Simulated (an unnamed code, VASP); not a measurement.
# Ba4Ta2O9 (P2_1/c) in two plane-wave programs, part 2 of 2

Aim: how closely do two programs agree when they are given the same cell, functional and k mesh? The structure shown is the end of the unnamed-code relaxation below.

VASP 6.6.1 and the unnamed code.

So far: Starting point; the unnamed code: relaxation, PBEsol.

**3. VASP: single point, PBEsol**

Level of this step: PBEsol; plane waves and PAW (Ba_sv, Ta_pv, O) (VASP).

The same cell, functional, mesh and smearing now go to VASP, with its own data sets.

Lines of VASP's logs that name or quote its potential files are left out.

Contents of INCAR:

```
SYSTEM = Ba4Ta2O9
PREC = Accurate
ENCUT = 600
EDIFF = 1E-06
NELM = 120
ISMEAR = -1
SIGMA = 0.01
LREAL = Auto
ALGO = Normal
GGA = PS
NBANDS = 280
LASPH = .TRUE.
LORBIT = 11
LWAVE = .FALSE.
LCHARG = .FALSE.
ISIF = 2
GGA_COMPAT = .FALSE.
EFERMI = MIDGAP
KPAR = 8
```

Contents of POSCAR:

```
Ba4Ta2O9
1.0
    6.0466751340      0.0000000000      0.0001152085
    0.0000000000     16.4492177955      0.0000000000
   -6.0471003655      0.0000000000     10.4728033291
Ba Ta O
16 8 36
Direct
    0.0000157294      0.7500054817      0.4999970810
    0.9999842706      0.2500054817      0.0000029190
    0.9999842706      0.2499945183      0.5000029190
    0.0000157294      0.7499945183      0.9999970810
    0.6666455792      0.6350639784      0.1666512758
    0.3333544208      0.1350639784      0.3333487242
    0.3333544208      0.3649360216      0.8333487242
    0.6666455792      0.8649360216      0.6666512758
    0.6667172365      0.6350609686      0.6666888581
    0.3332827635      0.1350609686      0.8333111419
    0.3332827635      0.3649390314      0.3333111419
    0.6667172365      0.8649390314      0.1666888581
    0.0000000000      0.5000000000      0.5000000000
    0.0000000000      0.0000000000      0.0000000000
    0.0000000000      0.5000000000      0.0000000000
    0.0000000000      0.0000000000      0.5000000000
    0.6666331193      0.3404966751      0.1666651245
    0.3333668807      0.8404966751      0.3333348755
    0.3333668807      0.6595033249      0.8333348755
    0.6666331193      0.1595033249      0.6666651245
    0.6666610897      0.3405181944      0.6666562343
    0.3333389103      0.8405181944      0.8333437657
    0.3333389103      0.6594818056      0.3333437657
    0.6666610897      0.1594818056      0.1666562343
    0.4259810651      0.7499866255      0.4778366457
    0.5740189349      0.2499866255      0.0221633543
    0.5740189349      0.2500133745      0.5221633543
    0.4259810651      0.7500133745      0.9778366457
    0.4702948107      0.2500159020      0.7129826191
    0.5297051893      0.7500159020      0.7870173809
    0.5297051893      0.7499840980      0.2870173809
    0.4702948107      0.2499840980      0.2129826191
    0.0443669892      0.7500034910      0.7351498930
    0.9556330108      0.2500034910      0.7648501070
    0.9556330108      0.2499965090      0.2648501070
    0.0443669892      0.7499965090      0.2351498930
    0.2498670260      0.6083928846      0.6769501601
    0.7501329740      0.1083928846      0.8230498399
    0.7501329740      0.3916071154      0.3230498399
    0.2498670260      0.8916071154      0.1769501601
    0.2498697916      0.6083733979      0.1769628960
    0.7501302084      0.1083733979      0.3230371040
    0.7501302084      0.3916266021      0.8230371040
    0.2498697916      0.8916266021      0.6769628960
    0.8958485997      0.1083796543      0.6248955911
    0.1041514003      0.6083796543      0.8751044089
    0.1041514003      0.8916203457      0.3751044089
    0.8958485997      0.3916203457      0.1248955911
    0.8959701462      0.1083788778      0.1249342833
    0.1040298538      0.6083788778      0.3750657167
    0.1040298538      0.8916211222      0.8750657167
    0.8959701462      0.3916211222      0.6249342833
    0.6460987545      0.6083733055      0.4479920091
    0.3539012455      0.1083733055      0.0520079909
    0.3539012455      0.3916266945      0.5520079909
    0.6460987545      0.8916266945      0.9479920091
    0.6461812252      0.6084130993      0.9479669234
    0.3538187748      0.1084130993      0.5520330766
    0.3538187748      0.3915869007      0.0520330766
    0.6461812252      0.8915869007      0.4479669234
```

Contents of KPOINTS:

```
Automatic mesh
0
Gamma
5 2 3
0 0 0
```

The projector-augmented-wave data sets are Ba_sv, Ta_pv and O (PBE family, release 64).

On the command line:

```console
> mpirun -np 8 vasp_std
```

Numbers of over 12 decimals in the logs are rounded to 6 here.

Log:

```text
[banner, memory and clock lines left out]
running    8 mpi-ranks, on    1 nodes
[...]
|                                                                             |
|           W    W    AA    RRRRR   N    N  II  N    N   GGGG   !!!           |
|           W    W   A  A   R    R  NN   N  II  NN   N  G    G  !!!           |
|           W    W  A    A  R    R  N N  N  II  N N  N  G       !!!           |
|           W WW W  AAAAAA  RRRRR   N  N N  II  N  N N  G  GGG   !            |
|           WW  WW  A    A  R   R   N   NN  II  N   NN  G    G                |
|           W    W  A    A  R    R  N    N  II  N    N   GGGG   !!!           |
|                                                                             |
|     For optimal performance we recommend to set                             |
|       NCORE = 2 up to number-of-cores-per-socket                            |
|     NCORE specifies how many cores store one orbital (NPAR=cpu/NCORE).      |
|     This setting can greatly improve the performance of VASP for DFT.       |
[...]
|                                                                             |
|     You enforced a specific xc type in the INCAR file but a different       |
|     [... a line on the potential file left out ...]
|     I HOPE YOU KNOW WHAT YOU ARE DOING!                                     |
|                                                                             |

 LDA part: xc-table for (Slater+PW92), standard interpolation
 POSCAR, INCAR and KPOINTS ok, starting setup
[...]
entering main loop
       N       E                     dE             d eps       ncg     rms          rms(c)
DAV:   1     0.418279560837E+04    0.41828E+04   -0.26269E+05  8968   0.177E+03
DAV:   2    -0.156726042731E+03   -0.43395E+04   -0.41902E+04 10976   0.409E+02
DAV:   3    -0.573655910834E+03   -0.41693E+03   -0.41443E+03 10664   0.126E+02
DAV:   4    -0.587934563141E+03   -0.14279E+02   -0.14254E+02 13136   0.218E+01
[...]
DAV:  15    -0.501268531106E+03   -0.86784E-04   -0.17144E-04 11184   0.267E-02    0.146E-02
DAV:  16    -0.501268540427E+03   -0.93210E-05   -0.52698E-05 11040   0.137E-02    0.749E-03
DAV:  17    -0.501268540638E+03   -0.21112E-06   -0.38928E-06  8448   0.389E-03
   1 F= -.50126854E+03 E0= -.50126854E+03  d E =0.000000E+00
```

Hardware: 8 MPI ranks of Intel Xeon Platinum 8259CL at 2.50GHz (Skylake/Cascade Lake), shared host.

From OUTCAR (step 3):

```text
  Total       11.6356738      8.6187824     11.6734821      0.0000000      0.0000000     -0.0146019
  in kB       17.8966814     13.2564393     17.9548339      0.0000000      0.0000000     -0.0224590
  external PRESSURE =      16.3693182 kB  Pullay stress =       0.0000000 kB

 POSITION                                       TOTAL-FORCE (eV/Angst)
 -----------------------------------------------------------------------------------
     -3.02344     12.33700      5.23637        -0.000216     -0.000427      0.000549
      6.04656      4.11239      0.00015         0.000216     -0.000427     -0.000549
      3.02301      4.11221      5.23655         0.000216      0.000427     -0.000549
     -6.04699     12.33682     10.47277        -0.000216      0.000427      0.000549
      3.02323     10.44631      1.74538         0.000512     -0.098137      0.000078
     -0.00011      2.22170      3.49113        -0.000512     -0.098137     -0.000078
     -3.02366      6.00291      8.72754        -0.000512      0.098137     -0.000078
     -0.00032     14.22752      6.98178         0.000512      0.098137      0.000078
     -0.00011     10.44626      6.98218        -0.000129     -0.097828     -0.000494
     -3.02386      2.22165      8.72714         0.000129     -0.097828      0.000494
     -0.00031      6.00296      3.49074         0.000129      0.097828      0.000494
      3.02344     14.22757      1.74578        -0.000129      0.097828     -0.000494
     -3.02355      8.22461      5.23640         0.000000      0.000000      0.000000
      0.00000      0.00000      0.00000         0.000000      0.000000      0.000000
[...]
-----------------------------------------------------------------------------------
    total drift:                               -0.000000      0.000000      0.000000

  FREE ENERGIE OF THE ION-ELECTRON SYSTEM (eV)
  ---------------------------------------------------
  free  energy   TOTEN  =      -501.2685406383 eV

  energy  without entropy=     -501.2685406383  energy(sigma->0) =     -501.26854064

[... 1 further part left out ...]
```

Harder data sets than Ba_sv exist (the GW ones), and pressures, volumes and forces can shift noticeably with them.

**4. Comparison**

Known differences besides the potentials themselves: the data sets hold 480 valence electrons in the unnamed code (on its default PAW (the set named soft_2) files) and 464 in VASP; the cutoff is 420 eV in the unnamed code and 600 eV in VASP (PREC = Accurate, projectors in real space); the unnamed code makes its cores anew for this functional, VASP keeps those of its PBE data sets. Total energies have different zeros and are not compared.

Compared:

```csv
quantity,unnamed code,VASP,difference
pressure (GPa),0.02,1.64,-1.61
gap on the k mesh (eV),4.146,4.092,+0.053
```

Forces on 7 of the 60 atoms, those with the largest forces and the largest differences (eV/Å; atoms numbered as in POSCAR):

```csv
atom,"unnamed code x, y, z","VASP x, y, z"
Ta17,"-0.001, 0.004, 0.001","-0.002, -0.121, 0.001"
Ta18,"0.001, 0.004, -0.001","0.002, -0.121, -0.001"
Ta19,"0.001, -0.004, -0.001","0.002, 0.121, -0.001"
Ta20,"-0.001, -0.004, 0.001","-0.002, 0.121, 0.001"
Ta22,"0.001, 0.005, 0.000","0.002, -0.120, 0.000"
Ta23,"0.001, -0.005, 0.000","0.002, 0.120, 0.000"
Ta24,"-0.001, -0.005, 0.000","-0.002, 0.120, 0.000"
```

The forces differ by 43 meV/Å r.m.s., where the r.m.s. force is 0.002 eV/Å in the unnamed code and 0.043 eV/Å in VASP: the atoms lie near their places of rest in the unnamed code, so a percentage would say little (all taken over all components). A gap on the mesh is an upper bound, since the band edges may lie between its points; neither run holds spin-orbit coupling, which can move the band edges of a compound of Ta.

**5. Results**

```
r.m.s. force difference (single point, PBEsol)         : 43 meV/Å
difference in pressure (single point, PBEsol)          : -1.6 GPa
difference in gap on the k mesh (single point, PBEsol) : 0.053 eV
```

**Reading.** The r.m.s. force difference is 43 meV/Å (single point, PBEsol), beyond the 12 meV/Å picked in this series as the mark of a large difference. The data sets hold unlike numbers of valence electrons (480 in the unnamed code and 464 in VASP), so part of the differences may come from the potentials. By the marks of this series, far apart in the single point, PBEsol pair: the r.m.s. force difference, 43 meV/Å and the difference in pressure, -1.6 GPa. What causes the difference of the single point, PBEsol pair stays open here. How closely two codes agree says nothing of how well the functional describes the real material.

[Lines on the potential files, build, host, timing and source positions are cut from VASP's logs without a mark.]

[Logs are printed without paths, hosts, clocks, repeated set-up lines and the standing remarks that a program may print on its own settings, such as how far it seeks lower states.]

[Hosts, paths, dates, database ids (printed as entryN), source tags and the programs' standing remarks are cut or masked in the printed files.]

[VASP runs that did not converge can be left out without a line of their own.]
